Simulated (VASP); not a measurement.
# HgPbSe2: structure and properties in VASP, part 6 of 7

Aim: relax HgPbSe2, then compute properties on the relaxed cell. The cell is invented: it takes the structure of a Materials Project entry for CdHgSe2 (space group 115 there), with some of its atoms replaced by other elements, volume scaled by an estimate. It may not be a known or stable phase.

VASP 6.6.1, plane waves and PAW; the level of theory is named at each step.

Still holding for the runs below: Spin-orbit coupling is off here; with elements this heavy it splits and shifts levels by tenths of an eV or more.

So far. Step 13 (Volume scan with MS2 (run 7)): The pressure falls from -1.46 to -2.07 GPa. The parabola predicted -2.05 GPa, +0.02 GPa off. Step 15 (Fit for MS2): The fitted volume lies +0.09 % from the relaxed one.

### 16. Bands along the symmetry lines (r2SCAN)

This step: r2SCAN; plane waves and PAW (Pb_d, Hg, Se); invented cell (VASP 6.6.1).

Levels along the symmetry lines show where the bands peak and cross; KPOINTS_OPT computes them in the converged potential. r2SCAN adds the kinetic-energy density, costs more than a GGA and is run with LASPH.

INCAR

```
SYSTEM = HgPbSe2
PREC = Accurate
ENCUT = 400
EDIFF = 1E-06
NELM = 100
ISMEAR = 0
SIGMA = 0.05
LREAL = .FALSE.
ALGO = Normal
METAGGA = R2SCAN
LASPH = .TRUE.
NBANDS = 33
LORBIT = 11
LWAVE = .FALSE.
LCHARG = .FALSE.
KPAR = 2
```

POSCAR

```
HgPbSe2
1.0
    4.5550684959      0.0000000000      0.0000000000
    0.0000000000      4.5550684959      0.0000000000
    0.0000000000      0.0000000000      6.5951362489
Pb Hg Se
1 1 2
Direct
    0.5000000000      0.5000000000      0.5000000000
    0.0000000000      0.0000000000      0.0000000000
    0.5000000000      0.0000000000      0.2163099030
    0.0000000000      0.5000000000      0.7836900970
```

KPOINTS

```
Automatic mesh
0
Gamma
5 5 4
0 0 0
```

KPOINTS_OPT

```
Line mode
16
Line-mode
Reciprocal
  0.00000000   0.00000000   0.00000000 GAMMA
  0.00000000   0.50000000   0.00000000 X

  0.00000000   0.50000000   0.00000000 X
  0.50000000   0.50000000   0.00000000 M

  0.50000000   0.50000000   0.00000000 M
  0.00000000   0.00000000   0.00000000 GAMMA

  0.00000000   0.00000000   0.00000000 GAMMA
  0.00000000   0.00000000   0.50000000 Z

  0.00000000   0.00000000   0.50000000 Z
  0.00000000   0.50000000   0.50000000 R

  0.00000000   0.50000000   0.50000000 R
  0.50000000   0.50000000   0.50000000 A

  0.50000000   0.50000000   0.50000000 A
  0.00000000   0.00000000   0.50000000 Z

  0.00000000   0.50000000   0.00000000 X
  0.00000000   0.50000000   0.50000000 R

  0.50000000   0.50000000   0.00000000 M
  0.50000000   0.50000000   0.50000000 A
```

PAW data sets: Pb_d, Hg and Se (PBE family, release 64).

Started as:

```console
$ mpirun -np 2 vasp_std
```

What it wrote:

```text
[... set-up lines as in an earlier step ...]
 entering main loop
       N       E                     dE             d eps       ncg     rms          rms(c)
DAV:   1     0.177104531726E+03    0.17710E+03   -0.14686E+04  1188   0.900E+02
DAV:   2    -0.119917814844E+03   -0.29702E+03   -0.27912E+03  1272   0.270E+02
DAV:   3    -0.145159938175E+03   -0.25242E+02   -0.24804E+02  1525   0.883E+01
DAV:   4    -0.145874882043E+03   -0.71494E+00   -0.71392E+00  1368   0.170E+01
DAV:   5    -0.145897050543E+03   -0.22168E-01   -0.22167E-01  1632   0.299E+00    0.734E+00
DAV:   6    -0.135432248769E+03    0.10465E+02   -0.48081E+00  1399   0.251E+01    0.971E+00
DAV:   7    -0.135433368240E+03   -0.11195E-02   -0.57318E-01  1383   0.432E+00    0.648E+00
DAV:   8    -0.135432516943E+03    0.85130E-03   -0.12610E-01  1368   0.300E+00    0.208E+00
DAV:   9    -0.135436241920E+03   -0.37250E-02   -0.41517E-02  1404   0.115E+00    0.367E-01
DAV:  10    -0.135435905581E+03    0.33634E-03   -0.31936E-03  1332   0.349E-01    0.252E-01
DAV:  11    -0.135436092667E+03   -0.18709E-03   -0.10871E-03  1381   0.254E-01    0.116E-01
DAV:  12    -0.135436164483E+03   -0.71817E-04   -0.36635E-04  1516   0.162E-01    0.810E-02
DAV:  13    -0.135436156900E+03    0.75832E-05   -0.87371E-05  1292   0.559E-02    0.809E-03
DAV:  14    -0.135436159021E+03   -0.21207E-05   -0.54647E-06  1475   0.107E-02    0.501E-03
DAV:  15    -0.135436159251E+03   -0.23014E-06   -0.14928E-06  1188   0.123E-02
   1 F= -.13543616E+03 E0= -.13543616E+03  d E =-.627226E-14
 Start KPOINTS_OPT (optional k-point list driver)
k-point batch [1-18\144]
       N       E                     dE             ncg
DAV:   1     0.105123382053E+04   -0.64507E+04     1188
DAV:   2    -0.431302910765E+04   -0.53643E+04     1297
DAV:   3    -0.476937538878E+04   -0.45635E+03     1467
DAV:   4    -0.478232344557E+04   -0.12948E+02     1320
DAV:   5    -0.478271272683E+04   -0.38928E+00     1694
DAV:   6    -0.478272349961E+04   -0.10773E-01     1446
DAV:   7    -0.478272393849E+04   -0.43888E-03     1815
DAV:   8    -0.478272394169E+04   -0.32002E-05     1060
DAV:   9    -0.478272394193E+04   -0.24253E-06     1030
[...]
k-point batch [127-144\144]
       N       E                     dE             ncg
DAV:   1     0.791966853816E+03   -0.17590E+05     1196
DAV:   2    -0.444697745266E+04   -0.52389E+04     1239
DAV:   3    -0.487640124745E+04   -0.42942E+03     1502
DAV:   4    -0.488823018153E+04   -0.11829E+02     1431
DAV:   5    -0.488861193406E+04   -0.38175E+00     1724
DAV:   6    -0.488861996873E+04   -0.80347E-02     1474
DAV:   7    -0.488862029403E+04   -0.32529E-03     1763
DAV:   8    -0.488862029696E+04   -0.29286E-05     1252
DAV:   9    -0.488862029702E+04   -0.68139E-07     1004
```

Elapsed: 4.5 min, on 2 MPI ranks of AMD EPYC 9R45, shared host; peak memory 0.45 GiB; 9.1 min of CPU time.

From OUTCAR (step 16):

```text
   NELECT =      38.0000    total number of electrons

 E-fermi :   2.1619

 k-point     1 :       0.0000    0.0000    0.0000
  band No.  band energies     occupation
    ...
     15      -0.7997      2.00000
     16      -0.7997      2.00000
     17       0.7498      2.00000
     18       0.9845      2.00000
     19       0.9845      2.00000
     20       3.2411      0.00000
     21       3.6946      0.00000
     22       5.0438      0.00000
     23       5.0438      0.00000
     24       6.0495      0.00000
    ...

  Total        0.4062810      0.4062810      0.3725279      0.0000000     -0.0000000      0.0000000
  in kB        4.7568944      4.7568944      4.3617003      0.0000000     -0.0000000      0.0000000
  external PRESSURE =       4.6251630 kB  Pullay stress =       0.0000000 kB

 POSITION                                       TOTAL-FORCE (eV/Angst)
 -----------------------------------------------------------------------------------
      2.27753      2.27753      3.29757         0.000000      0.000000      0.000000
      0.00000      0.00000      0.00000        -0.000000     -0.000000      0.000000
      2.27753      0.00000      1.42659         0.000000     -0.000000      0.078194
      0.00000      2.27753      5.16854        -0.000000     -0.000000     -0.078194
 -----------------------------------------------------------------------------------
    total drift:                                0.000000      0.000000      0.000000

  FREE ENERGIE OF THE ION-ELECTRON SYSTEM (eV)
  ---------------------------------------------------
  free  energy   TOTEN  =      -135.4361592510 eV

  energy  without entropy=     -135.4361592510  energy(sigma->0) =     -135.43615925

[... 8 parts as in an earlier step ...]

[... 9 further parts left out ...]
```

This step gave:

```yaml
scf_cycles: 15
bands: 33
free_energy_toten: -135.4362 eV
fermi_energy: 2.162 eV
pressure: 0.4625 GPa
least_gap_on_mesh_and_path: 0.3852 eV
least_direct_gap_on_mesh_and_path: 0.9912 eV
valence_top_at_k: 0.5, 0.5, 0.5
conduction_bottom_at_k: 0, 0.5, 0.5
```

Electronic bands along the path, in eV, zero at the valence-band top; v1 is the highest filled band, c1 the lowest empty one:

| point | v4 | v3 | v2 | v1 | c1 | c2 | c3 | c4 |
| --- | --- | --- | --- | --- | --- | --- | --- | --- |
| Γ | -2.71 | -1.16 | -0.92 | -0.92 | 1.34 | 1.79 | 3.14 | 3.14 |
| 0.47 of the way | -2.44 | -1.67 | -1.07 | -0.62 | 1.70 | 2.36 | 3.25 | 3.31 |
| X | -2.63 | -1.90 | -1.48 | -0.30 | 1.89 | 3.11 | 3.13 | 3.55 |
| 0.47 of the way | -2.65 | -2.54 | -2.20 | -0.20 | 2.23 | 2.27 | 2.71 | 4.22 |
| M | -2.86 | -2.86 | -2.31 | -0.56 | 1.45 | 1.45 | 2.56 | 5.62 |
| 0.47 of the way | -3.02 | -2.15 | -1.92 | -0.18 | 1.81 | 2.78 | 3.03 | 3.90 |
| Γ | -2.71 | -1.16 | -0.92 | -0.92 | 1.34 | 1.79 | 3.14 | 3.14 |
| 0.47 of the way | -2.56 | -1.19 | -1.19 | -0.65 | 1.25 | 1.91 | 3.42 | 3.42 |
| Z | -2.26 | -1.61 | -1.61 | -0.03 | 0.97 | 2.16 | 3.20 | 3.80 |
| 0.53 of the way | -2.07 | -2.05 | -1.53 | -0.51 | 0.92 | 2.99 | 3.57 | 3.74 |
| R | -1.89 | -1.70 | -1.53 | -1.46 | 0.39 | 3.36 | 3.75 | 3.89 |
| 0.53 of the way | -2.87 | -2.50 | -1.94 | -0.42 | 1.87 | 2.79 | 3.89 | 4.80 |
| A | -3.12 | -3.12 | -2.59 | 0.00 | 2.75 | 2.75 | 3.49 | 5.05 |
| 0.47 of the way | -2.88 | -1.99 | -1.72 | -0.39 | 1.65 | 3.16 | 3.49 | 4.25 |
| Z | -2.26 | -1.61 | -1.61 | -0.03 | 0.97 | 2.16 | 3.20 | 3.80 |
| jump to X | -2.63 | -1.90 | -1.48 | -0.30 | 1.89 | 3.11 | 3.13 | 3.55 |
| 0.47 of the way | -2.19 | -1.90 | -1.47 | -0.77 | 1.19 | 3.41 | 3.46 | 3.53 |
| R | -1.89 | -1.70 | -1.53 | -1.46 | 0.39 | 3.36 | 3.75 | 3.89 |
| jump to M | -2.86 | -2.86 | -2.31 | -0.56 | 1.45 | 1.45 | 2.56 | 5.62 |
| 0.47 of the way | -2.98 | -2.98 | -2.44 | -0.31 | 1.92 | 1.92 | 2.93 | 5.37 |
| A | -3.12 | -3.12 | -2.59 | 0.00 | 2.75 | 2.75 | 3.49 | 5.05 |

Of the projections kept (Pb, Hg, Se), the largest for each band there; the rest of the weight can lie on other orbitals:

```csv
point,v4,v3,v2,v1,c1,c2,c3,c4
Γ,Se 0.76,Se 0.72,Se 0.77,Se 0.77,Se 0.48,Pb 0.60,Pb 0.71,Pb 0.71
X,Se 0.56,Se 0.78,Se 0.72,Se 0.75,Hg 0.54,Se 0.54,Pb 0.65,Pb 0.75
M,Se 0.74,Se 0.74,Se 0.72,Se 0.69,Pb 0.56,Pb 0.56,Hg 0.55,Pb 0.57
Γ,Se 0.76,Se 0.72,Se 0.77,Se 0.77,Se 0.48,Pb 0.60,Pb 0.71,Pb 0.71
Z,Se 0.83,Se 0.65,Se 0.65,Se 0.74,Se 0.43,Hg 0.37,Hg 0.63,Pb 0.63
R,Se 0.78,Se 0.69,Se 0.68,Se 0.72,Hg 0.53,Pb 0.73,Pb 0.62,Se 0.46
```

Force by atom:

```csv
atom,x (eV/Å),y (eV/Å),z (eV/Å),size
Pb1,0.0000,0.0000,0.0000,0.0000
Hg2,0.0000,0.0000,0.0000,0.0000
Se3,0.0000,0.0000,0.0782,0.0782
Se4,0.0000,0.0000,-0.0782,0.0782
```

The gap moves by +0.09 eV against MS2.

On this path the gap is indirect, 0.39 eV, with the valence top at A and the conduction bottom at R. The least direct gap is 0.99 eV.

### 17. Bands along the symmetry lines (MS2), changed input

This step: MS2; plane waves and PAW (Pb_d, Hg, Se); invented cell (VASP 6.6.1).

The mesh alone shows little of the dispersion and can miss band extrema, so KPOINTS_OPT adds a path through the symmetry points after the self-consistent cycle. Some settings are moved from the usual, to see what they do.

Edit INCAR of step 16 so:

```diff
@@ -2,3 +2,3 @@
 PREC = Accurate
-ENCUT = 400
+ENCUT = 450
 EDIFF = 1E-06
@@ -9,3 +9,3 @@
 ALGO = Normal
-METAGGA = R2SCAN
+METAGGA = MS2
 LASPH = .TRUE.
```

POSCAR is that of step 16.

KPOINTS is that of step 16.

KPOINTS_OPT is that of step 16.

Started as:

```console
$ mpirun -np 2 vasp_std
```

What it wrote:

```text
[... set-up lines as in an earlier step ...]
 entering main loop
       N       E                     dE             d eps       ncg     rms          rms(c)
DAV:   1     0.330615171185E+03    0.33062E+03   -0.14739E+04  1188   0.929E+02
DAV:   2     0.244529203340E+02   -0.30616E+03   -0.28622E+03  1259   0.269E+02
DAV:   3    -0.164581156415E+01   -0.26099E+02   -0.25690E+02  1504   0.910E+01
DAV:   4    -0.240152989976E+01   -0.75572E+00   -0.75464E+00  1408   0.168E+01
DAV:   5    -0.242474192869E+01   -0.23212E-01   -0.23210E-01  1616   0.302E+00    0.173E+01
DAV:   6     0.254152600760E+02    0.27840E+02   -0.51981E+01  1367   0.857E+01    0.122E+01
DAV:   7     0.256726431418E+02    0.25738E+00   -0.19091E+00  1453   0.119E+01    0.458E+00
DAV:   8     0.257655624581E+02    0.92919E-01   -0.33812E-01  1443   0.530E+00    0.151E+00
DAV:   9     0.257690607826E+02    0.34983E-02   -0.69170E-02  1430   0.202E+00    0.399E-01
DAV:  10     0.257670176394E+02   -0.20431E-02   -0.54240E-03  1337   0.431E-01    0.187E-01
DAV:  11     0.257668587054E+02   -0.15893E-03   -0.99827E-04  1423   0.241E-01    0.741E-02
DAV:  12     0.257667474937E+02   -0.11121E-03   -0.27263E-04  1493   0.128E-01    0.281E-02
DAV:  13     0.257667242798E+02   -0.23214E-04   -0.89822E-05  1379   0.618E-02    0.851E-03
DAV:  14     0.257667203577E+02   -0.39221E-05   -0.66948E-06  1445   0.197E-02    0.337E-03
DAV:  15     0.257667181434E+02   -0.22143E-05   -0.12365E-06  1187   0.626E-03    0.116E-03
DAV:  16     0.257667178957E+02   -0.24766E-06   -0.80120E-08   743   0.216E-03
   1 F= 0.25766718E+02 E0= 0.25766718E+02  d E =-.118002E-10
 Start KPOINTS_OPT (optional k-point list driver)
k-point batch [1-18\144]
       N       E                     dE             ncg
DAV:   1     0.134304837633E+04   -0.65769E+04     1188
DAV:   2    -0.408934926990E+04   -0.54324E+04     1252
DAV:   3    -0.456592921589E+04   -0.47658E+03     1459
DAV:   4    -0.458018577802E+04   -0.14257E+02     1365
DAV:   5    -0.458055997445E+04   -0.37420E+00     1575
DAV:   6    -0.458057271296E+04   -0.12739E-01     1421
DAV:   7    -0.458057338906E+04   -0.67610E-03     1776
DAV:   8    -0.458057339930E+04   -0.10237E-04     1189
DAV:   9    -0.458057339956E+04   -0.25639E-06     1048
[...]
k-point batch [127-144\144]
       N       E                     dE             ncg
DAV:   1     0.110903730368E+04   -0.18527E+05     1188
DAV:   2    -0.422702655831E+04   -0.53361E+04     1247
DAV:   3    -0.467201385425E+04   -0.44499E+03     1517
DAV:   4    -0.468420945144E+04   -0.12196E+02     1431
DAV:   5    -0.468455265413E+04   -0.34320E+00     1699
DAV:   6    -0.468456123609E+04   -0.85820E-02     1431
DAV:   7    -0.468456165850E+04   -0.42241E-03     1806
DAV:   8    -0.468456166170E+04   -0.31947E-05     1091
DAV:   9    -0.468456166180E+04   -0.10688E-06     1041
```

Run time: 5.4 min. Hardware: 2 MPI ranks; peak memory 0.49 GiB; 11 min of CPU time.

OUTCAR, selected parts (step 17):

```text
   ENCUT  =  450.0 eV  33.07 Ry    5.75 a.u.   7.88  7.88 11.41*2*pi/ulx,y,z

   NELECT =      38.0000    total number of electrons

 E-fermi :   2.1685

 k-point     1 :       0.0000    0.0000    0.0000
  band No.  band energies     occupation
    ...
     15      -0.7215      2.00000
     16      -0.7215      2.00000
     17       0.8461      2.00000
     18       1.0779      2.00000
     19       1.0779      2.00000
     20       3.2369      0.00000
     21       3.5997      0.00000
     22       4.9209      0.00000
     23       4.9209      0.00000
     24       5.8852      0.00000
    ...

  Total       -0.0034003     -0.0034003      0.0136397      0.0000000      0.0000000      0.0000000
  in kB       -0.0398124     -0.0398124      0.1596992      0.0000000      0.0000000      0.0000000
  external PRESSURE =       0.0266915 kB  Pullay stress =       0.0000000 kB

 POSITION                                       TOTAL-FORCE (eV/Angst)
 -----------------------------------------------------------------------------------
      2.27753      2.27753      3.29757         0.000000      0.000000      0.000000
      0.00000      0.00000      0.00000         0.000000     -0.000000      0.000000
      2.27753      0.00000      1.42659        -0.000000     -0.000000      0.002831
      0.00000      2.27753      5.16854         0.000000     -0.000000     -0.002831
 -----------------------------------------------------------------------------------
    total drift:                                0.000000      0.000000     -0.000000

  FREE ENERGIE OF THE ION-ELECTRON SYSTEM (eV)
  ---------------------------------------------------
  free  energy   TOTEN  =        25.7667178957 eV

  energy  without entropy=       25.7667178957  energy(sigma->0) =       25.76671790

[... 6 parts as in an earlier step ...]

[... 10 further parts left out ...]
```

Numbers from this step:

| Item | Value |
| --- | --- |
| SCF cycles | 16 |
| free energy (TOTEN) | 25.77 eV |
| Fermi energy | 2.168 eV |
| pressure | 0.002669 GPa |
| least gap on mesh and path | 0.3000 eV |
| least direct gap on mesh and path | 0.8785 eV |
| valence top at k | 0.06667, 0.06667, 0.5 |

Electronic bands along the path, in eV, zero at the valence-band top; v1 is the highest filled band, c1 the lowest empty one:

```
          point     v4     v3     v2     v1    c1    c2    c3    c4
              Γ  -2.68  -1.11  -0.88  -0.88  1.28  1.64  2.96  2.96
0.47 of the way  -2.42  -1.63  -1.03  -0.62  1.61  2.22  3.10  3.13
              X  -2.57  -1.92  -1.40  -0.31  1.79  2.97  2.97  3.36
0.47 of the way  -2.59  -2.54  -2.11  -0.22  2.09  2.12  2.65  4.03
              M  -2.80  -2.80  -2.22  -0.58  1.31  1.31  2.49  5.37
0.47 of the way  -2.97  -2.11  -1.86  -0.20  1.67  2.71  2.87  3.70
              Γ  -2.68  -1.11  -0.88  -0.88  1.28  1.64  2.96  2.96
0.47 of the way  -2.54  -1.14  -1.14  -0.63  1.18  1.77  3.24  3.24
              Z  -2.27  -1.54  -1.54   0.00  0.87  2.05  3.00  3.62
0.53 of the way  -2.08  -1.99  -1.45  -0.49  0.83  2.82  3.39  3.58
              R  -1.92  -1.68  -1.48  -1.37  0.30  3.19  3.56  3.72
0.53 of the way  -2.80  -2.46  -1.86  -0.47  1.76  2.64  3.76  4.58
              A  -3.06  -3.06  -2.50  -0.05  2.59  2.59  3.43  4.84
0.47 of the way  -2.81  -1.94  -1.69  -0.40  1.55  2.99  3.35  4.08
              Z  -2.27  -1.54  -1.54   0.00  0.87  2.05  3.00  3.62
      jump to X  -2.57  -1.92  -1.40  -0.31  1.79  2.97  2.97  3.36
0.47 of the way  -2.14  -1.92  -1.38  -0.78  1.11  3.24  3.28  3.38
              R  -1.92  -1.68  -1.48  -1.37  0.30  3.19  3.56  3.72
      jump to M  -2.80  -2.80  -2.22  -0.58  1.31  1.31  2.49  5.37
0.47 of the way  -2.92  -2.92  -2.35  -0.35  1.78  1.78  2.86  5.15
              A  -3.06  -3.06  -2.50  -0.05  2.59  2.59  3.43  4.84
```

Of the projections kept (Pb, Hg, Se), the largest for each band there; the rest of the weight can lie on other orbitals:

```
point       v4       v3       v2       v1       c1       c2       c3       c4
    Γ  Se 0.76  Se 0.71  Se 0.77  Se 0.77  Se 0.48  Pb 0.61  Pb 0.72  Pb 0.72
    X  Se 0.55  Se 0.77  Se 0.71  Se 0.74  Hg 0.54  Pb 0.66  Se 0.53  Pb 0.76
    M  Se 0.73  Se 0.73  Se 0.71  Se 0.67  Pb 0.57  Pb 0.57  Hg 0.55  Pb 0.59
    Γ  Se 0.76  Se 0.71  Se 0.77  Se 0.77  Se 0.48  Pb 0.61  Pb 0.72  Pb 0.72
    Z  Se 0.82  Se 0.64  Se 0.64  Se 0.73  Se 0.42  Hg 0.38  Hg 0.64  Pb 0.64
    R  Se 0.78  Se 0.68  Se 0.67  Se 0.71  Hg 0.53  Pb 0.74  Pb 0.63  Se 0.46
```

Against the sound run “Bands along the symmetry lines (MS2)”, the energy at zero smearing moves by -0.4 meV an atom, the pressure by +0.02 GPa and the gap by +0.00 eV.

(Continued in part 7 of 7.)

[Lines on the potential files, build, host, timing and source positions are cut from VASP's logs without a mark.]

[Logs are printed without paths, hosts, clocks, repeated set-up lines and the standing remarks that a program may print on its own settings, such as how far it seeks lower states.]

[Hosts, paths, dates, database ids (printed as entryN), source tags and the programs' standing remarks are cut or masked in the printed files.]

[A measured line is paired with the nearest computed mode of its activity, which favours agreement.]

[In band tables of VASP the shares of atoms and orbitals are scaled to a sum of 1 inside the atoms' spheres.]
